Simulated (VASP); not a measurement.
# SnAu (P6_3/mmc) in VASP: single point with r2SCAN

Aim: the single point of SnAu with r2SCAN.

Everything below comes from runs of VASP 6.6.1. Logs are shortened: lines on timing, memory, paths and dates and some standing lists are left out, and cuts for length are marked.

## 1. The cell of the first run

It takes space group P6_3/mmc (No. 194, hexagonal). Conventional cell: a = 4.355 Å, b = 4.355 Å, c = 5.607 Å, α = 90.00°, β = 90.00°, γ = 120.00°. Sn (site symmetry -6m2) has 6 Au at 2.88 Å and 6 Sn at 3.77 Å within 3.8 Å. Au (site symmetry -3m) has 2 Au at 2.80 Å and 6 Sn at 2.88 Å within 3.7 Å.

## 2. Single point, r2SCAN

POSCAR reads:

```
SnAu
1.0
    4.3553140819      0.0000000000      0.0000000000
   -2.1776570409      3.7718126364      0.0000000000
    0.0000000000      0.0000000000      5.6070169307
Sn Au
2 2
Direct
    0.3333333333      0.6666666667      0.2500000000
    0.6666666667      0.3333333333      0.7500000000
    0.0000000000      0.0000000000      0.0000000000
    0.0000000000      0.0000000000      0.5000000000
```

INCAR.step1 reads:

```
SYSTEM = SnAu
PREC = Accurate
ENCUT = 520
ISMEAR = 0
SIGMA = 0.15
LREAL = .False.
LASPH = .True.
NELM = 100
NBANDS = 33
GGA = PE
ALGO = Normal
EDIFF = 1E-4
LWAVE = .True.
LCHARG = .False.
```

INCAR.step2 reads:

```
SYSTEM = SnAu
PREC = Accurate
ENCUT = 520
EDIFF = 1E-6
ISMEAR = 0
SIGMA = 0.15
LREAL = .False.
LASPH = .True.
NELM = 100
ALGO = Normal
ISIF = 2
LWAVE = .False.
LCHARG = .True.
METAGGA = R2SCAN
LMIXTAU = .True.
LELF = .True.
LVHAR = .True.
NBANDS = 33
ISTART = 1
```

KPOINTS reads:

```
Automatic mesh
0
Gamma
  12 12 10
  0 0 0
```

Potentials or basis: VASP PAW PBE potentials, release 64 (Sn_d, Au).

Launch:

```
> cat potpaw_PBE.64/Sn_d/POTCAR potpaw_PBE.64/Au/POTCAR > POTCAR
> cp INCAR.step1 INCAR
> mpirun -np 1 vasp_std > vasp.out
> cp INCAR.step2 INCAR
> mpirun -np 1 vasp_std > vasp.out
```

OUTCAR:

```text
SYSTEM = SnAu
   PREC = Accurate
   ENCUT = 520
   EDIFF = 1E-6
   ISMEAR = 0
   LREAL = .False.
   LASPH = .True.
   NELM = 100
   ISIF = 2
   METAGGA = R2SCAN
   ISTART = 1

 ion  position               nearest neighbor table
   1  0.333  0.667  0.250-   3 2.88   4 2.88   3 2.88   4 2.88   3 2.88   4 2.88
   2  0.667  0.333  0.750-   3 2.88   4 2.88   3 2.88   4 2.88   3 2.88   4 2.88
   3  0.000  0.000  0.000-   4 2.80   4 2.80   1 2.88   2 2.88   1 2.88   2 2.88   2 2.88   1 2.88

   4  0.000  0.000  0.500-   3 2.80   3 2.80   1 2.88   2 2.88   1 2.88   2 2.88   2 2.88   1 2.88

  LATTYP: Found a hexagonal cell.
 ALAT       =     4.3553140819
 C/A-ratio  =     1.2873966895

  Lattice vectors:

 A1 = (   4.3553140819,   0.0000000000,   0.0000000000)
 A2 = (  -2.1776570409,   3.7718126364,   0.0000000000)
 A3 = (   0.0000000000,   0.0000000000,   5.6070169307)

Analysis of symmetry for initial positions (statically):
=====================================================================
 Subroutine PRICEL returns:
 Original cell was already a primitive cell.

 Routine SETGRP: Setting up the symmetry group for a
 hexagonal supercell.

 Subroutine GETGRP returns: Found 24 space group operations
 (whereof 12 operations were pure point group operations)
 out of a pool of 24 trial point group operations.

The static configuration has the point symmetry D_3d.
 The point group associated with its full space group is D_6h.

Analysis of symmetry for dynamics (positions and initial velocities):
=====================================================================
 Subroutine PRICEL returns:
 Original cell was already a primitive cell.

 Routine SETGRP: Setting up the symmetry group for a
 hexagonal supercell.

 Subroutine GETGRP returns: Found 24 space group operations
 (whereof 12 operations were pure point group operations)
 out of a pool of 24 trial point group operations.

The dynamic configuration has the point symmetry D_3d.
 The point group associated with its full space group is D_6h.

 Subroutine INISYM returns: Found 24 space group operations
 (whereof 12 operations are pure point group operations),
 and found     1 'primitive' translations

----------------------------------------------------------------------------------------

                                     Primitive cell

  volume of cell :      92.1089

  direct lattice vectors                    reciprocal lattice vectors
     4.355314082  0.000000000  0.000000000     0.229604566  0.132562258  0.000000000
    -2.177657041  3.771812636  0.000000000     0.000000000  0.265124516  0.000000000
     0.000000000  0.000000000  5.607016931     0.000000000  0.000000000  0.178347954

  length of vectors
     4.355314082  4.355314082  5.607016931     0.265124516  0.265124516  0.178347954

  position of ions in fractional coordinates (direct lattice)
     0.333333333  0.666666667  0.250000000
     0.666666667  0.333333333  0.750000000
     0.000000000  0.000000000  0.000000000
     0.000000000  0.000000000  0.500000000

  ion indices of the primitive-cell ions
   primitive index   ion index
                 1           1
                 2           2
                 3           3
                 4           4

----------------------------------------------------------------------------------------

 KPOINTS: Automatic mesh

Automatic generation of k-mesh.
 Grid dimensions read from file:
 generate k-points for:   12   12   10

 Generating k-lattice:

  Cartesian coordinates                     Fractional coordinates (reciprocal lattice)
     0.019133714  0.011046855  0.000000000     0.083333333  0.000000000  0.000000000
     0.000000000  0.022093710  0.000000000     0.000000000  0.083333333  0.000000000
     0.000000000  0.000000000  0.017834795     0.000000000  0.000000000  0.100000000

  Length of vectors
     0.022093710  0.022093710  0.017834795

  Shift w.r.t. Gamma in fractional coordinates (k-lattice)
     0.000000000  0.000000000  0.000000000

 Subroutine IBZKPT returns following result:
 ===========================================

 Found    114 irreducible k-points:

 Following reciprocal coordinates:
            Coordinates               Weight
  0.000000  0.000000  0.000000      1.000000
  0.083333 -0.000000  0.000000      6.000000
  0.166667  0.000000  0.000000      6.000000
  0.250000  0.000000  0.000000      6.000000
  0.333333  0.000000  0.000000      6.000000
  0.416667  0.000000  0.000000      6.000000
[... 16 lines left out ...]
  0.250000  0.000000  0.100000     12.000000
  0.333333  0.000000  0.100000     12.000000
 [... further k-points ...]
   k-points           NKPTS =    114   k-points in BZ     NKDIM =    114   number of bands    NBANDS=     33
   number of dos      NEDOS =    301   number of ions     NIONS =      4
   total plane-waves  NPLWV =  43008
   dimension x,y,z NGX =    32 NGY =   32 NGZ =   42
   dimension x,y,z NGXF=    64 NGYF=   64 NGZF=   84
   ions per type =               2   2
   NGX,Y,Z   is equivalent  to a cutoff of  12.21, 12.21, 12.45 a.u.
   NGXF,Y,Z  is equivalent  to a cutoff of  24.43, 24.43, 24.91 a.u.
 SYSTEM =  SnAu
   PREC   = accura    normal or accurate (medium, high low for compatibility)
   ISTART =      1    job   : 0-new  1-cont  2-samecut
   ICHARG =      0    charge: 1-file 2-atom 10-const
   ISPIN  =      1    spin polarized calculation?
   LNONCOLLINEAR =      F non collinear calculations
   LSORBIT =      F    spin-orbit coupling
   LASPH  =      T    aspherical Exc in radial PAW
   ENCUT  =  520.0 eV  38.22 Ry    6.18 a.u.   8.10  8.10 10.43*2*pi/ulx,y,z
   NELM   =    100;   NELMIN=  2; NELMDL=  0     # of ELM steps
   EDIFF  = 0.1E-05   stopping-criterion for ELM
   LREAL  =      F    real-space projection
   EDIFFG = 0.1E-04   stopping-criterion for IOM
   NSW    =      0    number of steps for IOM
   IBRION =     -1    ionic relax: 0-MD 1-quasi-New 2-CG
   NFREE  =      0    steps in history (QN), initial steepest desc. (CG)
   ISIF   =      2    stress and relaxation
   ISYM   =      2    0-nonsym 1-usesym 2-fastsym
   POTIM  = 0.5000    time-step for ionic-motion
   TEBEG  =    0.0;   TEEND  =   0.0 temperature during run
   PSTRESS=    0.0 pullay stress
   NELECT =      50.0000    total number of electrons
   NUPDOWN=      -1.0000    fix difference up-down
   EMIN   =  10.00;   EMAX   =-10.00  energy-range for DOS
   EFERMI =   0.00;   METHOD = LEGACY
   ISMEAR =     0;   SIGMA  =   0.15  broadening in eV -4-tet -1-fermi 0-gaus
   EFERMI_NEDOS =   21; number of points for ismear=-14 and -15
   IALGO  =     38    algorithm
   IMIX   =      4    mixing-type and parameters
     AMIX     =   0.40;   BMIX     =  1.00
     AMIX_MAG =   1.60;   BMIX_MAG =  1.00
  volume/ion in A,a.u.               =      23.03       155.40
  Fermi-wavevector in a.u.,A,eV,Ry     =   1.335460  2.523654 24.265371  1.783454
  Thomas-Fermi vector in A             =   2.464163
   LORBIT       =      0    0 simple, 1 ext, 2 COOP (PROOUT), +10 PAW based schemes
   METAGGA = R2SCAN    functional components
   LHFCALC =     F    Hartree Fock is set to
   AEXX    =    0.0000 exact exchange contribution
   IVDW    =     0    specifies the selected vdW correction
   LEPSILON=     F    determine dielectric tensor
   LRPA    =     F    only Hartree local field effects (RPA)
 non-spin polarized calculation
 Gauss-broadening in eV      SIGMA  =   0.15
  energy-cutoff  :      520.00
  volume of cell :       92.11
 maximum number of plane-waves:      2500
   NGX = 17   NGY = 17   NGZ = 21

 number of electron      50.0000015 magnetization

 Free energy of the ion-electron system (eV)
  ---------------------------------------------------
  ext. energy  EPLUGINS =         0.00000000
  ---------------------------------------------------
  free energy    TOTEN  =      -151.22521601 eV

  energy without entropy =     -151.20989790  energy(sigma->0) =     -151.21755695

 E-fermi :   8.1731     XC(G=0): -11.8263

 val. band max:        8.1705443567   @ k =   0.0833  -0.0000   0.0000
 cond. band min:       8.1782453618   @ k =   0.1667   0.0000   0.0000
 fundamental gap:      0.0077010052
 Fermi energy:         8.1730503518

 k-point     1 :       0.0000    0.0000    0.0000
  band No.  band energies     occupation
      1     -14.1712      2.00000
      2     -14.1712      2.00000
      3     -14.1496      2.00000
      4     -14.1496      2.00000
      5     -14.1436      2.00000
      6     -14.1435      2.00000
[... 25 lines left out ...]
     32      14.3978      0.00000
     33      15.7542      0.00000

 k-point     2 :       0.0833   -0.0000    0.0000
  band No.  band energies     occupation
      1     -14.1712      2.00000
      2     -14.1698      2.00000
      3     -14.1497      2.00000
      4     -14.1486      2.00000
      5     -14.1450      2.00000
      6     -14.1428      2.00000
[... 25 lines left out ...]
     32      14.6147      0.00000
     33      14.6769      0.00000

 k-point     3 :       0.1667    0.0000    0.0000
  band No.  band energies     occupation
      1     -14.1709      2.00000
      2     -14.1665      2.00000
      3     -14.1516      2.00000
      4     -14.1467      2.00000
      5     -14.1458      2.00000
      6     -14.1406      2.00000
[... 25 lines left out ...]
     32      14.9688      0.00000
     33      15.1729      0.00000

 k-point     4 :       0.2500    0.0000    0.0000
  band No.  band energies     occupation
      1     -14.1706      2.00000
      2     -14.1637      2.00000
      3     -14.1566      2.00000
      4     -14.1450      2.00000
      5     -14.1419      2.00000
      6     -14.1377      2.00000
[... 673 lines left out ...]
     32      14.8463      0.00000
     33      15.2742      0.00000

 k-point    23 :       0.2500    0.0000    0.1000
  band No.  band energies     occupation
      1     -14.1698      2.00000
      2     -14.1648      2.00000
      3     -14.1547      2.00000
      4     -14.1460      2.00000
      5     -14.1425      2.00000
      6     -14.1371      2.00000
[... 25 lines left out ...]
     32      14.6660      0.00000
     33      15.5586      0.00000

 k-point    24 :       0.3333    0.0000    0.1000
  band No.  band energies     occupation
      1     -14.1694      2.00000
      2     -14.1659      2.00000
      3     -14.1590      2.00000
      4     -14.1431      2.00000
      5     -14.1387      2.00000
      6     -14.1342      2.00000
[... 25 lines left out ...]
     32      14.5061      0.00000
     33      16.3432      0.00000

 [... further k-points ...]

------------------------ aborting loop because EDIFF is reached ----------------------------------------

  FORCE on cell =-STRESS in cart. coord.  units (eV):
  Direction    XX          YY          ZZ          XY          YZ          ZX
  --------------------------------------------------------------------------------------
  -------------------------------------------------------------------------------------
  Total        0.0038305      0.0038305      0.0754223      0.0000000      0.0000000     -0.0000000
  in kB        0.0666290      0.0666290      1.3119240      0.0000000      0.0000000     -0.0000000
  external PRESSURE =       0.4817273 kB  Pullay stress =       0.0000000 kB

 VOLUME and BASIS-vectors are now :
 -----------------------------------------------------------------------------
  energy-cutoff  :      520.00
  volume of cell :       92.11
      direct lattice vectors                 reciprocal lattice vectors
     4.355314082  0.000000000  0.000000000     0.229604566  0.132562258  0.000000000
    -2.177657041  3.771812636  0.000000000     0.000000000  0.265124516  0.000000000
     0.000000000  0.000000000  5.607016931     0.000000000  0.000000000  0.178347954

 POSITION                                       TOTAL-FORCE (eV/Angst)
 -----------------------------------------------------------------------------------
     -0.00000      2.51454      1.40175         0.000000     -0.000000      0.000000
      2.17766      1.25727      4.20526        -0.000000      0.000000     -0.000000
      0.00000      0.00000      0.00000         0.000000      0.000000      0.000000
      0.00000      0.00000      2.80351         0.000000      0.000000      0.000000
 -----------------------------------------------------------------------------------
    total drift:                               -0.000000      0.000000      0.000000

  FREE ENERGIE OF THE ION-ELECTRON SYSTEM (eV)
  ---------------------------------------------------
  free  energy   TOTEN  =      -151.2252160103 eV

  energy  without entropy=     -151.2098978968  energy(sigma->0) =     -151.21755695
```

It took 5.2 min on 1 thread of Intel Xeon 6975P-C (Granite Rapids), shared host; peak memory 0.42 GiB.

Results:

- Free energy: -151.2252 eV
- Pressure: 0.0 GPa
- Band gap on the k mesh: zero (bands 25 and 26 overlap by 4.95 eV)

Caveat: the PAW data sets were made with another functional, which shifts forces and pressure a little; spin-orbit coupling is left out, which moves the levels of the heavy elements.
